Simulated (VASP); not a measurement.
# TiRh3 (Pm-3m) in VASP: further runs

TiRh3 is run at these levels: r2SCAN; tasks: relaxation of the atoms, relaxation of cell and atoms.

All numbers are computed with VASP 6.6.1; they aren't measurements. Logs are shortened: lines on timing, memory, paths and dates and some standing lists are left out, and cuts for length are marked.

### Step 1. The cell of the first run

It takes space group Pm-3m (No. 221, cubic). Conventional cell: a = 3.744 Å, b = 3.744 Å, c = 3.744 Å, α = 90.00°, β = 90.00°, γ = 90.00°. Within 3.5 Å of Ti (site symmetry m-3m) lie 12 Rh at 2.65 Å. Rh (site symmetry 4/mmm) has 4 Ti at 2.65 Å and 8 Rh at 2.65 Å within 3.5 Å.

### Step 2. Relaxation of the atoms, r2SCAN

File POSCAR:

```
TiRh3
1.0
    3.7435360400      0.0000000000      0.0000000000
    0.0000000000      3.7435360400      0.0000000000
    0.0000000000      0.0000000000      3.7435360400
Ti Rh
1 3
Direct
    0.0000000000      0.0000000000      0.0000000000
    0.0000000000      0.5000000000      0.5000000000
    0.5000000000      0.0000000000      0.5000000000
    0.5000000000      0.5000000000      0.0000000000
```

File INCAR.step1:

```
SYSTEM = TiRh3
ALGO     = Normal         ! electronic algorithm
EDIFF    = 1E-4           ! SCF threshold, eV
ENCUT    = 520            ! plane-wave cutoff, eV
GGA      = PE             ! functional
ISMEAR   = -1             ! smearing method
LASPH    = .True.         ! aspherical terms in the spheres
LCHARG   = .False.        ! write CHGCAR
LREAL    = .False.        ! projectors in reciprocal space
LWAVE    = .True.         ! write WAVECAR
NELM     = 60             ! most SCF steps
PREC     = Accurate       ! precision mode
SIGMA    = 0.1            ! smearing width, eV
```

File INCAR.step2:

```
SYSTEM = TiRh3
ALGO     = Normal         ! electronic algorithm
EDIFF    = 1E-6           ! SCF threshold, eV
EDIFFG   = -0.01          ! ionic threshold
ENCUT    = 520            ! plane-wave cutoff, eV
IBRION   = 2              ! ionic algorithm
ISIF     = 2              ! what is computed and relaxed
ISMEAR   = -1             ! smearing method
ISTART   = 1            
LASPH    = .True.         ! aspherical terms in the spheres
LCHARG   = .False.        ! write CHGCAR
LMIXTAU  = .True.       
LREAL    = .False.        ! projectors in reciprocal space
LWAVE    = .False.        ! write WAVECAR
METAGGA  = R2SCAN         ! meta-GGA
NELM     = 60             ! most SCF steps
NSW      = 50             ! ionic steps
PREC     = Accurate       ! precision mode
SIGMA    = 0.1            ! smearing width, eV
```

File KPOINTS:

```
k-points
0
Gamma
  9 9 9
  0 0 0
```

Potentials or basis: VASP PAW PBE potentials, release 64 (Ti_sv, Rh_pv).

Run with:

```sh
$ cat potpaw_PBE.64/Ti_sv/POTCAR potpaw_PBE.64/Rh_pv/POTCAR > POTCAR
$ cp INCAR.step1 INCAR
$ mpirun -np 1 vasp_std > vasp.out
$ cp INCAR.step2 INCAR
$ mpirun -np 1 vasp_std > vasp.out
```

OUTCAR:

```text
SYSTEM = TiRh3
   EDIFF = 1E-6
   EDIFFG = -0.01
   ENCUT = 520
   IBRION = 2
   ISIF = 2
   ISMEAR = -1
   ISTART = 1
   LASPH = .True.
   LREAL = .False.
   METAGGA = R2SCAN
   NELM = 60
   NSW = 50
   PREC = Accurate

 ion  position               nearest neighbor table
   1  0.000  0.000  0.000-   2 2.65   3 2.65   4 2.65   2 2.65   3 2.65   2 2.65   4 2.65   2 2.65
                             3 2.65   4 2.65   3 2.65   4 2.65
   2  0.000  0.500  0.500-   1 2.65   3 2.65   4 2.65   1 2.65   4 2.65   1 2.65   3 2.65   1 2.65
                             3 2.65   4 2.65   4 2.65   3 2.65
   3  0.500  0.000  0.500-   1 2.65   2 2.65   4 2.65   1 2.65   4 2.65   2 2.65   4 2.65   4 2.65
                             1 2.65   2 2.65   1 2.65   2 2.65
   4  0.500  0.500  0.000-   1 2.65   2 2.65   3 2.65   2 2.65   3 2.65   1 2.65   3 2.65   3 2.65
                             1 2.65   2 2.65   2 2.65   1 2.65

  LATTYP: Found a simple cubic cell.
 ALAT       =     3.7435360400

  Lattice vectors:

 A1 = (   3.7435360400,   0.0000000000,   0.0000000000)
 A2 = (   0.0000000000,   3.7435360400,   0.0000000000)
 A3 = (   0.0000000000,   0.0000000000,   3.7435360400)

Analysis of symmetry for initial positions (statically):
=====================================================================
 Subroutine PRICEL returns:
 Original cell was already a primitive cell.

 Routine SETGRP: Setting up the symmetry group for a
 simple cubic supercell.

 Subroutine GETGRP returns: Found 48 space group operations
 (whereof 48 operations were pure point group operations)
 out of a pool of 48 trial point group operations.

The static configuration has the point symmetry O_h .

Analysis of symmetry for dynamics (positions and initial velocities):
=====================================================================
 Subroutine PRICEL returns:
 Original cell was already a primitive cell.

 Routine SETGRP: Setting up the symmetry group for a
 simple cubic supercell.

 Subroutine GETGRP returns: Found 48 space group operations
 (whereof 48 operations were pure point group operations)
 out of a pool of 48 trial point group operations.

The dynamic configuration has the point symmetry O_h .

 Subroutine INISYM returns: Found 48 space group operations
 (whereof 48 operations are pure point group operations),
 and found     1 'primitive' translations

----------------------------------------------------------------------------------------

                                     Primitive cell

  volume of cell :      52.4621

[... 95 lines left out ...]
   NSW    =     50    number of steps for IOM
   IBRION =      2    ionic relax: 0-MD 1-quasi-New 2-CG
   NFREE  =      1    steps in history (QN), initial steepest desc. (CG)
   ISIF   =      2    stress and relaxation
   ISYM   =      2    0-nonsym 1-usesym 2-fastsym
   POTIM  = 0.5000    time-step for ionic-motion
   TEBEG  =    0.0;   TEEND  =   0.0 temperature during run
   PSTRESS=    0.0 pullay stress
   NELECT =      57.0000    total number of electrons
   NUPDOWN=      -1.0000    fix difference up-down
   EMIN   =  10.00;   EMAX   =-10.00  energy-range for DOS
   EFERMI =   0.00;   METHOD = LEGACY
   ISMEAR =    -1;   SIGMA  =   0.10  broadening in eV -4-tet -1-fermi 0-gaus
   EFERMI_NEDOS =   21; number of points for ismear=-14 and -15
   IALGO  =     38    algorithm
   IMIX   =      4    mixing-type and parameters
     AMIX     =   0.40;   BMIX     =  1.00
     AMIX_MAG =   1.60;   BMIX_MAG =  1.00
  volume/ion in A,a.u.               =      13.12        88.51
  Fermi-wavevector in a.u.,A,eV,Ry     =   1.683001  3.180411 38.538408  2.832493
  Thomas-Fermi vector in A             =   2.766280
   LORBIT       =      0    0 simple, 1 ext, 2 COOP (PROOUT), +10 PAW based schemes
   METAGGA = R2SCAN    functional components
   LHFCALC =     F    Hartree Fock is set to
   AEXX    =    0.0000 exact exchange contribution
   IVDW    =     0    specifies the selected vdW correction
   LEPSILON=     F    determine dielectric tensor
   LRPA    =     F    only Hartree local field effects (RPA)
 conjugate gradient relaxation of ions
 non-spin polarized calculation
  energy-cutoff  :      520.00
  volume of cell :       52.46
 maximum number of plane-waves:      1426
 NGX is ok and might be reduce to    28
   NGX = 13   NGY = 13   NGZ = 13

 number of electron      56.9999985 magnetization

 Free energy of the ion-electron system (eV)
  ---------------------------------------------------
  ext. energy  EPLUGINS =         0.00000000
  ---------------------------------------------------
  free energy    TOTEN  =       -87.90807703 eV

  energy without entropy =      -87.80742912  energy(sigma->0) =      -87.85775308

 E-fermi :  12.2253     XC(G=0): -15.1799

 val. band max:       12.2163720015   @ k =   0.4444   0.0000   0.0000
 cond. band min:      12.2380999239   @ k =   0.3333   0.1111   0.1111
 fundamental gap:      0.0217279224
 Fermi energy:        12.2252919722

 k-point     1 :       0.0000    0.0000    0.0000
  band No.  band energies     occupation
      1     -47.0701      2.00000
      2     -36.0086      2.00000
      3     -36.0086      2.00000
      4     -36.0086      2.00000
      5     -35.6261      2.00000
      6     -35.6261      2.00000
[... 877 lines left out ...]
     33      14.5857      0.00000
     34      14.7907      0.00000

 [... further k-points ...]

------------------------ aborting loop because EDIFF is reached ----------------------------------------

  FORCE on cell =-STRESS in cart. coord.  units (eV):
  Direction    XX          YY          ZZ          XY          YZ          ZX
  --------------------------------------------------------------------------------------
  -------------------------------------------------------------------------------------
  Total        6.3588716      6.3588716      6.3588716      0.0000000      0.0000000     -0.0000000
  in kB      194.1979228    194.1979228    194.1979228      0.0000000      0.0000000     -0.0000000
  external PRESSURE =     194.1979228 kB  Pullay stress =       0.0000000 kB

 VOLUME and BASIS-vectors are now :
 -----------------------------------------------------------------------------
  energy-cutoff  :      520.00
  volume of cell :       52.46
      direct lattice vectors                 reciprocal lattice vectors
     3.743536040  0.000000000  0.000000000     0.267127120  0.000000000  0.000000000
     0.000000000  3.743536040  0.000000000     0.000000000  0.267127120  0.000000000
     0.000000000  0.000000000  3.743536040     0.000000000  0.000000000  0.267127120

 POSITION                                       TOTAL-FORCE (eV/Angst)
 -----------------------------------------------------------------------------------
      0.00000      0.00000      0.00000         0.000000      0.000000      0.000000
      0.00000      1.87177      1.87177         0.000000      0.000000      0.000000
      1.87177      0.00000      1.87177         0.000000      0.000000      0.000000
      1.87177      1.87177      0.00000         0.000000      0.000000      0.000000
 -----------------------------------------------------------------------------------
    total drift:                                0.000000      0.000000      0.000000

  FREE ENERGIE OF THE ION-ELECTRON SYSTEM (eV)
  ---------------------------------------------------
  free  energy   TOTEN  =       -87.9080770277 eV

  energy  without entropy=      -87.8074291241  energy(sigma->0) =      -87.85775308

 reached required accuracy - stopping structural energy minimisation
```

OUTCAR.step1:

```text
SYSTEM = TiRh3
   EDIFF = 1E-4
   ENCUT = 520
   GGA = PE
   ISMEAR = -1
   LASPH = .True.
[... 1120 lines left out ...]
      0.00000      1.87177      1.87177         0.000000      0.000000      0.000000
      1.87177      0.00000      1.87177         0.000000      0.000000      0.000000
      1.87177      1.87177      0.00000         0.000000      0.000000      0.000000
 -----------------------------------------------------------------------------------
    total drift:                                0.000000      0.000000      0.000000

  FREE ENERGIE OF THE ION-ELECTRON SYSTEM (eV)
  ---------------------------------------------------
  free  energy   TOTEN  =       -31.8590207280 eV

  energy  without entropy=      -31.7513448866  energy(sigma->0) =      -31.80518281
```

It took 4.2 min on 1 thread of Oxide Virtual Turin-like, shared host; peak memory 0.16 GiB.

What came out:

| Property | Result |
| --- | --- |
| Free energy | -87.9081 eV |
| Pressure after relaxing | 19.4 GPa |
| Band gap on the k mesh | zero (an odd number of electrons rules out a gap without spin polarisation) |

Final structure:
```cif
data_structure
_symmetry_space_group_name_H-M 'P 1'
_symmetry_Int_Tables_number 1
_cell_length_a 3.7435
_cell_length_b 3.7435
_cell_length_c 3.7435
_cell_angle_alpha 90.000
_cell_angle_beta 90.000
_cell_angle_gamma 90.000
_cell_volume 52.46
loop_
_atom_site_label
_atom_site_type_symbol
_atom_site_fract_x
_atom_site_fract_y
_atom_site_fract_z
_atom_site_occupancy
Ti1 Ti 0.00000 0.00000 0.00000 1
Rh1 Rh 0.00000 0.50000 0.50000 1
Rh2 Rh 0.50000 0.00000 0.50000 1
Rh3 Rh 0.50000 0.50000 0.00000 1
```

Levels at points of the mesh, in eV from the Fermi level:
| k point | band 26 | band 27 | band 28 | band 29 | band 30 | band 31 | band 32 | band 33 |
| --- | --- | --- | --- | --- | --- | --- | --- | --- |
| (0.00, 0.00, 0.00) | 0.92 | 1.51 | 1.51 | 1.51 | 2.99 | 2.99 | 3.66 | 3.66 |

Caveat: the relaxation stopped at its first step, so nothing moved; the PAW data sets were made with another functional, which shifts forces and pressure a little.

### Step 3. Relaxation of cell and atoms, r2SCAN

This run uses another cell than the first one, of 13.96 Å³/atom.

File POSCAR:

```
TiRh3
1.0
    3.8220000000      0.0000000000      0.0000000000
    0.0000000000      3.8220000000      0.0000000000
    0.0000000000      0.0000000000      3.8220000000
Ti Rh
1 3
Direct
    0.0000000000      0.0000000000      0.0000000000
    0.0000000000      0.5000000000      0.5000000000
    0.5000000000      0.0000000000      0.5000000000
    0.5000000000      0.5000000000      0.0000000000
```

File INCAR.step1:

```
SYSTEM = TiRh3
ALGO = Normal
EDIFF = 1E-4
ENCUT = 600
GGA = PE
ISMEAR = -1
LASPH = .TRUE.
LCHARG = .FALSE.
LREAL = .FALSE.
LWAVE = .TRUE.
NELM = 60
PREC = Accurate
SIGMA = 0.1
```

File INCAR.step2:

```
SYSTEM = TiRh3
ALGO = Normal
EDIFF = 1E-7
EDIFFG = -0.01
ENCUT = 600
IBRION = 2
ISIF = 3
ISMEAR = -1
ISTART = 1
LASPH = .TRUE.
LCHARG = .FALSE.
LMIXTAU = .TRUE.
LREAL = .FALSE.
LWAVE = .FALSE.
METAGGA = R2SCAN
NELM = 60
NSW = 80
PREC = Accurate
SIGMA = 0.1
```

File KPOINTS:

```
k-points
0
G
  8 8 8
  0 0 0
```

Potentials or basis: VASP PAW PBE potentials, release 64 (Ti_sv, Rh_pv).

Run with:

```sh
$ cat potpaw_PBE.64/Ti_sv/POTCAR potpaw_PBE.64/Rh_pv/POTCAR > POTCAR
$ cp INCAR.step1 INCAR
$ mpirun -np 1 vasp_std > vasp.out
$ cp INCAR.step2 INCAR
$ mpirun -np 1 vasp_std > vasp.out
```

OUTCAR:

```text
SYSTEM = TiRh3
   EDIFF = 1E-7
   EDIFFG = -0.01
   ENCUT = 600
   IBRION = 2
   ISIF = 3
   ISMEAR = -1
   ISTART = 1
   LASPH = .TRUE.
   LREAL = .FALSE.
   METAGGA = R2SCAN
   NELM = 60
   NSW = 80
   PREC = Accurate

 ion  position               nearest neighbor table
   1  0.000  0.000  0.000-   2 2.70   3 2.70   4 2.70   2 2.70   3 2.70   2 2.70   4 2.70   2 2.70
                             3 2.70   4 2.70   3 2.70   4 2.70
   2  0.000  0.500  0.500-   1 2.70   3 2.70   4 2.70   1 2.70   4 2.70   1 2.70   3 2.70   1 2.70
                             3 2.70   4 2.70   4 2.70   3 2.70
   3  0.500  0.000  0.500-   1 2.70   2 2.70   4 2.70   1 2.70   4 2.70   2 2.70   4 2.70   4 2.70
                             1 2.70   2 2.70   1 2.70   2 2.70
   4  0.500  0.500  0.000-   1 2.70   2 2.70   3 2.70   2 2.70   3 2.70   1 2.70   3 2.70   3 2.70
                             1 2.70   2 2.70   2 2.70   1 2.70

  LATTYP: Found a simple cubic cell.
 ALAT       =     3.8220000000

  Lattice vectors:

 A1 = (   3.8220000000,   0.0000000000,   0.0000000000)
 A2 = (   0.0000000000,   3.8220000000,   0.0000000000)
 A3 = (   0.0000000000,   0.0000000000,   3.8220000000)

Analysis of symmetry for initial positions (statically):
=====================================================================
 Subroutine PRICEL returns:
 Original cell was already a primitive cell.
[... 182 lines left out ...]
  -------------------------------------------------------------------------------------
  Total        0.3381423      0.3381423      0.3381423      0.0000000      0.0000000     -0.0000000
  in kB        9.7037145      9.7037145      9.7037145      0.0000000      0.0000000     -0.0000000
  external PRESSURE =       9.7037145 kB  Pullay stress =       0.0000000 kB
[... 63 lines left out ...]
--------------------------------------- Ionic step        3  -------------------------------------------

 number of electron      57.0000009 magnetization

 Free energy of the ion-electron system (eV)
  ---------------------------------------------------
  ext. energy  EPLUGINS =         0.00000000
  ---------------------------------------------------
  free energy    TOTEN  =       -88.11540902 eV

  energy without entropy =      -88.00647761  energy(sigma->0) =      -88.06094332

 E-fermi :  11.1038     XC(G=0): -14.7187

 val. band max:       11.0925533425   @ k =   0.5000   0.0000   0.0000
 cond. band min:      11.1465260263   @ k =   0.1250   0.1250   0.0000
 fundamental gap:      0.0539726838
 Fermi energy:        11.1038104175

 k-point     1 :       0.0000    0.0000    0.0000
  band No.  band energies     occupation
      1     -48.3386      2.00000
      2     -36.8927      2.00000
      3     -36.8927      2.00000
      4     -36.8927      2.00000
      5     -36.5890      2.00000
      6     -36.5890      2.00000
[... 877 lines left out ...]
     33      13.2140      0.00000
     34      13.9663      0.00000

 [... further k-points ...]

------------------------ aborting loop because EDIFF is reached ----------------------------------------

  FORCE on cell =-STRESS in cart. coord.  units (eV):
  Direction    XX          YY          ZZ          XY          YZ          ZX
  --------------------------------------------------------------------------------------
  -------------------------------------------------------------------------------------
  Total        0.0051255      0.0051255      0.0051255      0.0000000      0.0000000      0.0000000
  in kB        0.1465283      0.1465283      0.1465283      0.0000000      0.0000000      0.0000000
  external PRESSURE =       0.1465283 kB  Pullay stress =       0.0000000 kB
[... 19 lines left out ...]
  FREE ENERGIE OF THE ION-ELECTRON SYSTEM (eV)
  ---------------------------------------------------
  free  energy   TOTEN  =       -88.1154090244 eV

  energy  without entropy=      -88.0064776088  energy(sigma->0) =      -88.06094332

 reached required accuracy - stopping structural energy minimisation
```

OUTCAR.step1:

```text
SYSTEM = TiRh3
   EDIFF = 1E-4
   ENCUT = 600
   GGA = PE
   ISMEAR = -1
   LASPH = .TRUE.
[... 1120 lines left out ...]
      0.00000      1.91100      1.91100         0.000000      0.000000      0.000000
      1.91100      0.00000      1.91100         0.000000      0.000000      0.000000
      1.91100      1.91100      0.00000         0.000000      0.000000      0.000000
 -----------------------------------------------------------------------------------
    total drift:                                0.000000     -0.000000     -0.000000

  FREE ENERGIE OF THE ION-ELECTRON SYSTEM (eV)
  ---------------------------------------------------
  free  energy   TOTEN  =       -32.1560312262 eV

  energy  without entropy=      -32.0391421491  energy(sigma->0) =      -32.09758669
```

OSZICAR.step1:

```text
N       E                     dE             d eps       ncg     rms          rms(c)
DAV:   1     0.802617397832E+03    0.80262E+03   -0.36281E+04  2388   0.222E+03
DAV:   2     0.150675821729E+02   -0.78755E+03   -0.77540E+03  2422   0.650E+02
DAV:   3    -0.331947203131E+02   -0.48262E+02   -0.46214E+02  3386   0.150E+02
DAV:   4    -0.351758867148E+02   -0.19812E+01   -0.19536E+01  2990   0.266E+01
DAV:   5    -0.352197359373E+02   -0.43849E-01   -0.43779E-01  3088   0.400E+00    0.184E+01
DAV:   6    -0.328438729602E+02    0.23759E+01   -0.16215E+01  3350   0.276E+01    0.968E+00
DAV:   7    -0.328473683956E+02   -0.34954E-02   -0.13847E+01  3248   0.224E+01    0.675E+00
DAV:   8    -0.321566046286E+02    0.69076E+00   -0.20379E+00  3342   0.871E+00    0.191E+00
DAV:   9    -0.321809671889E+02   -0.24363E-01   -0.35936E-01  3462   0.288E+00    0.164E+00
DAV:  10    -0.321568825999E+02    0.24085E-01   -0.18536E-01  3118   0.266E+00    0.194E-01
DAV:  11    -0.321561341626E+02    0.74844E-03   -0.67218E-03  3028   0.554E-01    0.103E-01
DAV:  12    -0.321560282082E+02    0.10595E-03   -0.60311E-04  2824   0.150E-01    0.140E-02
DAV:  13    -0.321560312262E+02   -0.30180E-05   -0.28280E-05  1356   0.448E-02
   1 F= -.32156031E+02 E0= -.32097587E+02  d E =-.116889E+00
```

Wall time 17 min (1 thread of Oxide Virtual Turin-like, shared host); peak memory 0.21 GiB.

What came out:

```yaml
Free_energy: -88.1154 eV
Relaxed_volume: 14.01 Å³/atom
Relaxed_cell: a = 3.827 Å, b = 3.827 Å, c = 3.827 Å, α = 90.00°, β = 90.00°, γ = 90.00°
Space_group_after_relaxing_to_0.1_Å: Pm-3m (No. 221)
Energy_gained_by_relaxing: 0.2 meV/atom
Ionic_steps: 3
Pressure_after_relaxing: 0.0 GPa
Band_gap_on_the_k_mesh: zero (an odd number of electrons rules out a gap without spin polarisation)
```

Step by step:
| step | energy change (eV) | largest force (eV/Å) | pressure (GPa) | volume (Å³) |
| --- | --- | --- | --- | --- |
| 1 | 0.0000 | 0.0000 | 0.97 | 55.83 |
| 2 | 0.0024 | 0.0000 | -2.06 | 56.52 |
| 3 | -0.0006 | 0.0000 | 0.01 | 56.04 |

Final structure:
```xyz
4
Lattice="3.8268 0.0000 0.0000 0.0000 3.8268 0.0000 0.0000 0.0000 3.8268" Properties=species:S:1:pos:R:3 pbc="T T T"
Ti    0.0000    0.0000    0.0000
Rh    0.0000    1.9134    1.9134
Rh    1.9134    0.0000    1.9134
Rh    1.9134    1.9134    0.0000
```

Levels at points of the mesh, in eV from the Fermi level:
| k point | band 25 | band 26 | band 27 | band 28 | band 29 | band 30 | band 31 | band 32 | band 33 | band 34 |
| --- | --- | --- | --- | --- | --- | --- | --- | --- | --- | --- |
| (0.00, 0.00, 0.00) | -0.31 | 0.82 | 1.35 | 1.35 | 1.35 | 2.75 | 2.75 | 3.36 | 3.36 | 3.36 |
| (0.50, 0.00, 0.00) | -1.33 | -1.19 | -1.19 | -1.00 | -0.01 | 1.10 | 1.10 | 1.36 | 1.83 | 2.09 |
| (0.50, 0.50, 0.00) | -1.69 | -1.66 | -1.66 | -1.17 | -0.89 | -0.76 | 1.50 | 1.50 | 1.69 | 3.47 |
| (0.50, 0.50, 0.50) | -1.68 | 0.90 | 0.90 | 0.90 | 1.05 | 1.05 | 1.05 | 1.16 | 2.58 | 2.58 |

Caveat: the PAW data sets were made with another functional, which shifts forces and pressure a little. Zero-point motion and thermal expansion aren't in these numbers.

The gap in the log of VASP goes by the Fermi energy; the results here count the filled bands.